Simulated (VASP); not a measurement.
Data:

```yaml
crystal:
  lattice:
    - [0.00000, 3.25649, 3.25649]
    - [3.25649, 0.00000, 3.25649]
    - [3.25649, 3.25649, 0.00000]
  atoms:
    - { symbol: Ba, position: [0.00000, 0.00000, 0.00000] }
    - { symbol: Se, position: [0.50000, 0.50000, 0.50000] }
```

The numbers are results of LDA (Ceperley-Alder, Perdew-Zunger), VASP's LDA PAW potentials (set 64) (plane waves; VASP), not measurements. Run with 520 eV cut-off, Gaussian smearing of 0.050 eV, potentials Ba_sv Se.

Unless said otherwise, spin-orbit coupling is left out, though it shifts the bands of the heavy elements here.

Q: Give the energies of bands 6 to 11 at the high-symmetry points, in eV from the valence-band maximum.

A: 
| band | Γ | X | U | L | W |
|---|---|---|---|---|---|
| 6 | 0.00 | -0.75 | -1.16 | -2.24 | -1.29 |
| 7 | 0.00 | -0.21 | -0.75 | -1.22 | -0.69 |
| 8 | 0.00 | -0.21 | -0.72 | -1.22 | -0.69 |
| 9 | 2.96 | 1.65 | 2.87 | 5.00 | 3.91 |
| 10 | 3.38 | 5.43 | 5.61 | 5.31 | 3.91 |
| 11 | 3.38 | 5.46 | 6.08 | 5.78 | 5.81 |

The gap is indirect, 1.65 eV, from the valence maximum at Γ to the conduction minimum at X.

Measured: gap 3.42 eV at 2 K (computed value off by -1.77 eV), as given by V. V. Sobolev et al., Journal of Applied Spectroscopy (2017), doi:10.1007/s10812-017-0427-1.

The compound is BaSe in the rock salt structure. It was relaxed first.
